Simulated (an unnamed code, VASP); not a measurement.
# InP in two plane-wave programs, part 2 of 2

Aim: how closely do two programs agree when they are given the same cell, functional and k mesh? The cell is a member of a volume series, scaled by 0.985 from a relaxed one, so a pressure remains. Other levels of theory on this material are compared in a session of their own.

VASP 6.6.1 and the unnamed code.

So far. Step 2 (unnamed code: single point, r2SCAN with rVV10, volume scaled …): The run ends at a pressure of 1.09 GPa.

### Step 3. VASP: single point, r2SCAN with rVV10, volume scaled by 0.985

Level of this step: r2SCAN with rVV10; plane waves and PAW (In_d, P) (VASP).

The same cell, functional, mesh and smearing now go to VASP, with its own data sets and cutoff.

Lines of VASP's logs that name or quote its potential files are left out.

The input asks for a relaxation, which ended at its first step since no free force or stress exceeded the threshold; so it serves as a single point.

Contents of INCAR:

```
SYSTEM = InP
PREC = Accurate
ENCUT = 450
EDIFF = 1E-06
NELM = 100
ISMEAR = 0
SIGMA = 0.03
LREAL = .FALSE.
ALGO = Normal
METAGGA = R2SCAN
LUSE_VDW = .TRUE.
IVDW_NL = 2
BPARAM = 11.95
CPARAM = 0.0093
LASPH = .TRUE.
NBANDS = 15
LORBIT = 11
LWAVE = .FALSE.
LCHARG = .FALSE.
KPAR = 8
IBRION = 2
NSW = 30
ISIF = 4
EDIFFG = -0.01
```

Contents of POSCAR:

```
InP
1.0
    0.0000000000      2.9283363132      2.9283363132
    2.9283363132      0.0000000000      2.9283363132
    2.9283363132      2.9283363132      0.0000000000
In P
1 1
Direct
    0.0000000000      0.0000000000      0.0000000000
    0.7500000000      0.7500000000      0.7500000000
```

Contents of KPOINTS:

```
Automatic mesh
0
Gamma
6 6 6
0 0 0
```

PAW data sets: In_d and P (PBE family, release 64).

Command:

```sh
mpirun -np 8 vasp_std
```

Numbers of over 12 decimals in the logs are rounded to 6 here.

What it wrote:

```text
[banner, memory and clock lines left out]
running    8 mpi-ranks, on    1 nodes
 distrk:  each k-point on    1 cores,    8 groups
 distr:  one band on    1 cores,    1 groups

 POSCAR found type information on POSCAR InP
 POSCAR found :  2 types and       2 ions
|                                                                             |
|           W    W    AA    RRRRR   N    N  II  N    N   GGGG   !!!           |
|           W    W   A  A   R    R  NN   N  II  NN   N  G    G  !!!           |
|           W    W  A    A  R    R  N N  N  II  N N  N  G       !!!           |
|           W WW W  AAAAAA  RRRRR   N  N N  II  N  N N  G  GGG   !            |
|           WW  WW  A    A  R   R   N   NN  II  N   NN  G    G                |
|           W    W  A    A  R    R  N    N  II  N    N   GGGG   !!!           |
|                                                                             |
|     For optimal performance we recommend to set                             |
|       NCORE = 2 up to number-of-cores-per-socket                            |
|     NCORE specifies how many cores store one orbital (NPAR=cpu/NCORE).      |
|     This setting can greatly improve the performance of VASP for DFT.       |
|     The default, NCORE=1 might be grossly inefficient on modern             |
|     multi-core architectures or massively parallel machines. Do your        |
|     Unfortunately you need to use the default for GW and RPA                |
|     calculations (for HF NCORE is supported but not extensively tested      |
|     yet).                                                                   |
|                                                                             |

|                                                                             |
|               ----> ADVICE to this user running VASP <----                  |
|                                                                             |
|     You have switched on vdW-DFT.                                           |
|     This routine was written and supplied by Jiri Klimes. We recommend      |
|     that you carefully read and cite the following publications:            |
|       J. Klimes, D.R. Bowler, A. Michelides                                 |
|          J. Phys.: Cond Matt. 22 022201 (2010)                              |
|       J. Klimes, D.R. Bowler, A. Michelides                                 |
|          Phys. Rev. B. 83, 195131 (2011)                                    |
|     and references therein.                                                 |
|                                                                             |

|                                                                             |
|               ----> ADVICE to this user running VASP <----                  |
|                                                                             |
|     You enforced a specific xc type in the INCAR file but a different       |
|     [... a line on the potential file left out ...]
|     I HOPE YOU KNOW WHAT YOU ARE DOING!                                     |
|                                                                             |

 LDA part: xc-table for (None), standard interpolation
 POSCAR, INCAR and KPOINTS ok, starting setup
 FFT: planning ... GRIDC
 FFT: planning ... GRID_SOFT
 FFT: planning ... GRID
 WAVECAR not read
 entering main loop
       N       E                     dE             d eps       ncg     rms          rms(c)
Total rVV10 correction in eV:      0.4562063    20.0131699
Total rVV10 correction in eV:      0.4562063    20.0131699
Total rVV10 correction in eV:      0.4562063    20.0131699
Total rVV10 correction in eV:      0.4562063    20.0131699
Total rVV10 correction in eV:      0.4562063    20.0131699
Total rVV10 correction in eV:      0.4562063    20.0131699
Total rVV10 correction in eV:      0.4562063    20.0131699
Total rVV10 correction in eV:      0.4562063    20.0131699
DAV:   1     0.814568986196E+02    0.81457E+02   -0.79222E+03   494   0.124E+03
DAV:   2    -0.281847563736E+02   -0.10964E+03   -0.10515E+03   529   0.298E+02
DAV:   3    -0.352010510826E+02   -0.70163E+01   -0.69849E+01   592   0.769E+01
DAV:   4    -0.353997380378E+02   -0.19869E+00   -0.19861E+00   641   0.140E+01
DAV:   5    -0.354070313952E+02   -0.72934E-02   -0.72932E-02   684   0.216E+00    0.761E+00
Total rVV10 correction in eV:      0.4637072    20.0131708
Total rVV10 correction in eV:      0.4637072    20.0131708
Total rVV10 correction in eV:      0.4637072    20.0131708
Total rVV10 correction in eV:      0.4637072    20.0131708
Total rVV10 correction in eV:      0.4637072    20.0131708
Total rVV10 correction in eV:      0.4637072    20.0131708
Total rVV10 correction in eV:      0.4637072    20.0131708
Total rVV10 correction in eV:      0.4637072    20.0131708
DAV:   6    -0.318084354625E+02    0.35986E+01   -0.16997E+00   599   0.306E+01    0.398E+00
Total rVV10 correction in eV:      0.4733780    20.0131709
Total rVV10 correction in eV:      0.4733780    20.0131709
Total rVV10 correction in eV:      0.4733780    20.0131709
Total rVV10 correction in eV:      0.4733780    20.0131709
Total rVV10 correction in eV:      0.4733780    20.0131709
Total rVV10 correction in eV:      0.4733780    20.0131709
Total rVV10 correction in eV:      0.4733780    20.0131709
Total rVV10 correction in eV:      0.4733780    20.0131709
DAV:   7    -0.317895770099E+02    0.18858E-01   -0.27626E-01   571   0.411E+00    0.249E+00
Total rVV10 correction in eV:      0.4783703    20.0131709
Total rVV10 correction in eV:      0.4783703    20.0131709
Total rVV10 correction in eV:      0.4783703    20.0131709
Total rVV10 correction in eV:      0.4783703    20.0131709
Total rVV10 correction in eV:      0.4783703    20.0131709
Total rVV10 correction in eV:      0.4783703    20.0131709
Total rVV10 correction in eV:      0.4783703    20.0131709
Total rVV10 correction in eV:      0.4783703    20.0131709
DAV:   8    -0.317976436693E+02   -0.80667E-02   -0.17556E-02   613   0.125E+00    0.111E+00
Total rVV10 correction in eV:      0.4810084    20.0131709
Total rVV10 correction in eV:      0.4810084    20.0131709
Total rVV10 correction in eV:      0.4810084    20.0131709
Total rVV10 correction in eV:      0.4810084    20.0131709
Total rVV10 correction in eV:      0.4810084    20.0131709
Total rVV10 correction in eV:      0.4810084    20.0131709
Total rVV10 correction in eV:      0.4810084    20.0131709
Total rVV10 correction in eV:      0.4810084    20.0131709
DAV:   9    -0.317986922479E+02   -0.10486E-02   -0.23099E-03   603   0.403E-01    0.930E-02
Total rVV10 correction in eV:      0.4810776    20.0131709
Total rVV10 correction in eV:      0.4810776    20.0131709
Total rVV10 correction in eV:      0.4810776    20.0131709
Total rVV10 correction in eV:      0.4810776    20.0131709
Total rVV10 correction in eV:      0.4810776    20.0131709
Total rVV10 correction in eV:      0.4810776    20.0131709
Total rVV10 correction in eV:      0.4810776    20.0131709
Total rVV10 correction in eV:      0.4810776    20.0131709
DAV:  10    -0.317986947762E+02   -0.25284E-05   -0.38785E-04   655   0.218E-01    0.136E-01
Total rVV10 correction in eV:      0.4812544    20.0131709
Total rVV10 correction in eV:      0.4812544    20.0131709
Total rVV10 correction in eV:      0.4812544    20.0131709
Total rVV10 correction in eV:      0.4812544    20.0131709
Total rVV10 correction in eV:      0.4812544    20.0131709
Total rVV10 correction in eV:      0.4812544    20.0131709
Total rVV10 correction in eV:      0.4812544    20.0131709
Total rVV10 correction in eV:      0.4812544    20.0131709
DAV:  11    -0.317987173396E+02   -0.22563E-04   -0.34870E-05   698   0.457E-02    0.996E-02
Total rVV10 correction in eV:      0.4813661    20.0131709
Total rVV10 correction in eV:      0.4813661    20.0131709
Total rVV10 correction in eV:      0.4813661    20.0131709
Total rVV10 correction in eV:      0.4813661    20.0131709
Total rVV10 correction in eV:      0.4813661    20.0131709
Total rVV10 correction in eV:      0.4813661    20.0131709
Total rVV10 correction in eV:      0.4813661    20.0131709
Total rVV10 correction in eV:      0.4813661    20.0131709
DAV:  12    -0.317987114246E+02    0.59151E-05   -0.34575E-05   571   0.897E-02    0.693E-02
Total rVV10 correction in eV:      0.4813398    20.0131709
Total rVV10 correction in eV:      0.4813398    20.0131709
Total rVV10 correction in eV:      0.4813398    20.0131709
Total rVV10 correction in eV:      0.4813398    20.0131709
Total rVV10 correction in eV:      0.4813398    20.0131709
Total rVV10 correction in eV:      0.4813398    20.0131709
Total rVV10 correction in eV:      0.4813398    20.0131709
Total rVV10 correction in eV:      0.4813398    20.0131709
DAV:  13    -0.317987110987E+02    0.32588E-06   -0.23009E-06   634   0.138E-02
Total rVV10 correction in eV:      0.4813466    20.0131709
Total rVV10 correction in eV:      0.4813466    20.0131709
Total rVV10 correction in eV:      0.4813466    20.0131709
Total rVV10 correction in eV:      0.4813466    20.0131709
Total rVV10 correction in eV:      0.4813466    20.0131709
Total rVV10 correction in eV:      0.4813466    20.0131709
Total rVV10 correction in eV:      0.4813466    20.0131709
Total rVV10 correction in eV:      0.4813466    20.0131709
Total rVV10 correction in eV:      0.4813427    20.0131709
Total rVV10 correction in eV:      0.4813427    20.0131709
Total rVV10 correction in eV:      0.4813427    20.0131709
Total rVV10 correction in eV:      0.4813427    20.0131709
Total rVV10 correction in eV:      0.4813427    20.0131709
Total rVV10 correction in eV:      0.4813427    20.0131709
Total rVV10 correction in eV:      0.4813427    20.0131709
Total rVV10 correction in eV:      0.4813427    20.0131709
   1 F= -.31798711E+02 E0= -.31798711E+02  d E =-.317987E+02
 curvature:   0.00 expect dE= 0.000E+00 dE for cont linesearch  0.000E+00
 trial: gam= 0.00000 g(F)=  0.384E-46 g(S)=  0.186E-33 ort = 0.000E+00 (trialstep = 0.100E+01)
 search vector abs. value=  0.100E-09
 reached required accuracy - stopping structural energy minimisation
```

OUTCAR, selected parts (step 3):

```text
ion  position               nearest neighbor table
   1  0.000  0.000  0.000-   2 2.54   2 2.54   2 2.54   2 2.54
   2  0.750  0.750  0.750-   1 2.54   1 2.54   1 2.54   1 2.54

  LATTYP: Found a face centered cubic cell.
 ALAT       =     5.8566726264

 Subroutine GETGRP returns: Found 24 space group operations
 (whereof 24 operations were pure point group operations)

The static configuration has the point symmetry T_d .

 Found     16 irreducible k-points:

   k-points           NKPTS =     16   k-points in BZ     NKDIM =     16   number of bands    NBANDS=     15

   dimension x,y,z NGX =    30 NGY =   30 NGZ =   30
   dimension x,y,z NGXF=    60 NGYF=   60 NGZF=   60

   ENCUT  =  450.0 eV  33.07 Ry    5.75 a.u.   7.16  7.16  7.16*2*pi/ulx,y,z

   NELECT =      18.0000    total number of electrons

 k-points in reciprocal lattice and weights: Automatic mesh
   0.00000000  0.00000000  0.00000000       0.005
   0.16666667  0.00000000  0.00000000       0.037
   0.33333333  0.00000000  0.00000000       0.037
   0.50000000  0.00000000  0.00000000       0.019
   0.16666667  0.16666667  0.00000000       0.028
   0.33333333  0.16666667  0.00000000       0.111
   0.50000000  0.16666667  0.00000000       0.111
  -0.33333333  0.16666667  0.00000000       0.111
  -0.16666667  0.16666667  0.00000000       0.056
[...]
-0.33333333  0.33333333  0.16666667       0.111
  -0.33333333  0.50000000  0.16666667       0.056

 average (electrostatic) potential at core
       1-101.1970       2 -85.7279

 E-fermi :   5.2202

 k-point     1 :       0.0000    0.0000    0.0000
  band No.  band energies     occupation
    ...
      5      -9.4377      2.00000
      6      -6.9953      2.00000
      7       5.0308      2.00000
      8       5.0308      2.00000
      9       5.0308      2.00000
     10       6.1820      0.00000
     11       9.4517      0.00000
     12       9.4517      0.00000
     13       9.4517      0.00000
     14      14.0690      0.00000
    ...

 k-point     2 :       0.1667    0.0000    0.0000
  band No.  band energies     occupation
    ...
      5      -9.4372      2.00000
      6      -6.6622      2.00000
      7       2.8515      2.00000
      8       4.7145      2.00000
      9       4.7145      2.00000
     10       7.2120      0.00000
     11       9.8774      0.00000
     12       9.9106      0.00000
     13       9.9106      0.00000
     14      14.0665      0.00000
    ...

 k-point     3 :       0.3333    0.0000    0.0000
  band No.  band energies     occupation
    ...
      5      -9.4307      2.00000
      6      -5.8073      2.00000
      7       0.3433      2.00000
      8       4.2207      2.00000
      9       4.2207      2.00000
     10       7.0373      0.00000
     11      10.2410      0.00000
     12      10.2410      0.00000
     13      11.7285      0.00000
     14      14.3520      0.00000
    ...

  Total        0.3529287      0.3529287      0.3529287     -0.0000000      0.0000000      0.0000000
  in kB       11.2591255     11.2591255     11.2591255     -0.0000000      0.0000000      0.0000000
  external PRESSURE =      11.2591255 kB  Pullay stress =       0.0000000 kB

  energy-cutoff  :      450.00
  volume of cell :       50.22
      direct lattice vectors                 reciprocal lattice vectors
     0.000000000  2.928336313  2.928336313    -0.170745415  0.170745415  0.170745415
     2.928336313  0.000000000  2.928336313     0.170745415 -0.170745415  0.170745415
     2.928336313  2.928336313  0.000000000     0.170745415  0.170745415 -0.170745415

 POSITION                                       TOTAL-FORCE (eV/Angst)
 -----------------------------------------------------------------------------------
      0.00000      0.00000      0.00000         0.000000     -0.000000     -0.000000
      4.39250      4.39250      4.39250        -0.000000      0.000000      0.000000
 -----------------------------------------------------------------------------------
    total drift:                                0.000002      0.000002      0.000002

  FREE ENERGIE OF THE ION-ELECTRON SYSTEM (eV)
  ---------------------------------------------------
  free  energy   TOTEN  =       -31.7987110987 eV

  energy  without entropy=      -31.7987110987  energy(sigma->0) =      -31.79871110

 reached required accuracy - stopping structural energy minimisation

 total charge
# of ion       s       p       d       tot
------------------------------------------
    1        0.815   0.808   9.904  11.526
    2        1.015   1.518   0.000   2.533
--------------------------------------------------
tot          1.830   2.326   9.904  14.059

[... 3 further parts left out ...]
```

CONTCAR:

```
InP
   1.00000000000000
     0.0000000000000000    2.9283363132000000    2.9283363132000000
     2.9283363132000000    0.0000000000000000    2.9283363132000000
     2.9283363132000000    2.9283363132000000    0.0000000000000000
  In              P
     1     1
Direct
     0.0000000000000000    0.0000000000000000    0.0000000000000000
     0.7500000000000000    0.7500000000000000    0.7500000000000000
```

### Step 4. Side by side

Known differences besides the potentials themselves: VASP keeps PBE cores, the unnamed code makes them for the functional; the cutoff is 500 eV in the unnamed code and 450 eV in VASP. Total energies have different zeros and are not compared.

Compared:

```csv
quantity,unnamed code,VASP,difference
pressure (GPa),1.09,1.13,-0.03
gap on the k mesh (eV),1.146,1.151,-0.005
```

A gap on the mesh is an upper bound, since the band edges may lie between its points. The unnamed code's pressure holds a Pulay correction of 0.02 GPa; VASP's holds none.

### Step 5. Results

```yaml
difference_in_gap_on_the_k_mesh_single_point_r2scan_with_rvv10_volume_scaled_by_0p985: -0.0055 eV
```

**Reading.** The difference in gap on the k mesh is -0.0055 eV (single point, r2SCAN with rVV10, volume scaled by 0.985), within the 0.08 eV picked in this series as the mark of a large difference. 5 further runs of this series are not shown here. Such differences can come from data sets, numerical settings and the points named under the comparisons, not from the functional's error against experiment.

[Lines on the potential files, build, host, timing and source positions are cut from VASP's logs without a mark.]

[Logs are printed without paths, hosts, clocks, repeated set-up lines and the standing remarks that a program may print on its own settings, such as how far it seeks lower states.]

[Hosts, paths, dates, database ids (printed as entryN), source tags and the programs' standing remarks are cut or masked in the printed files.]
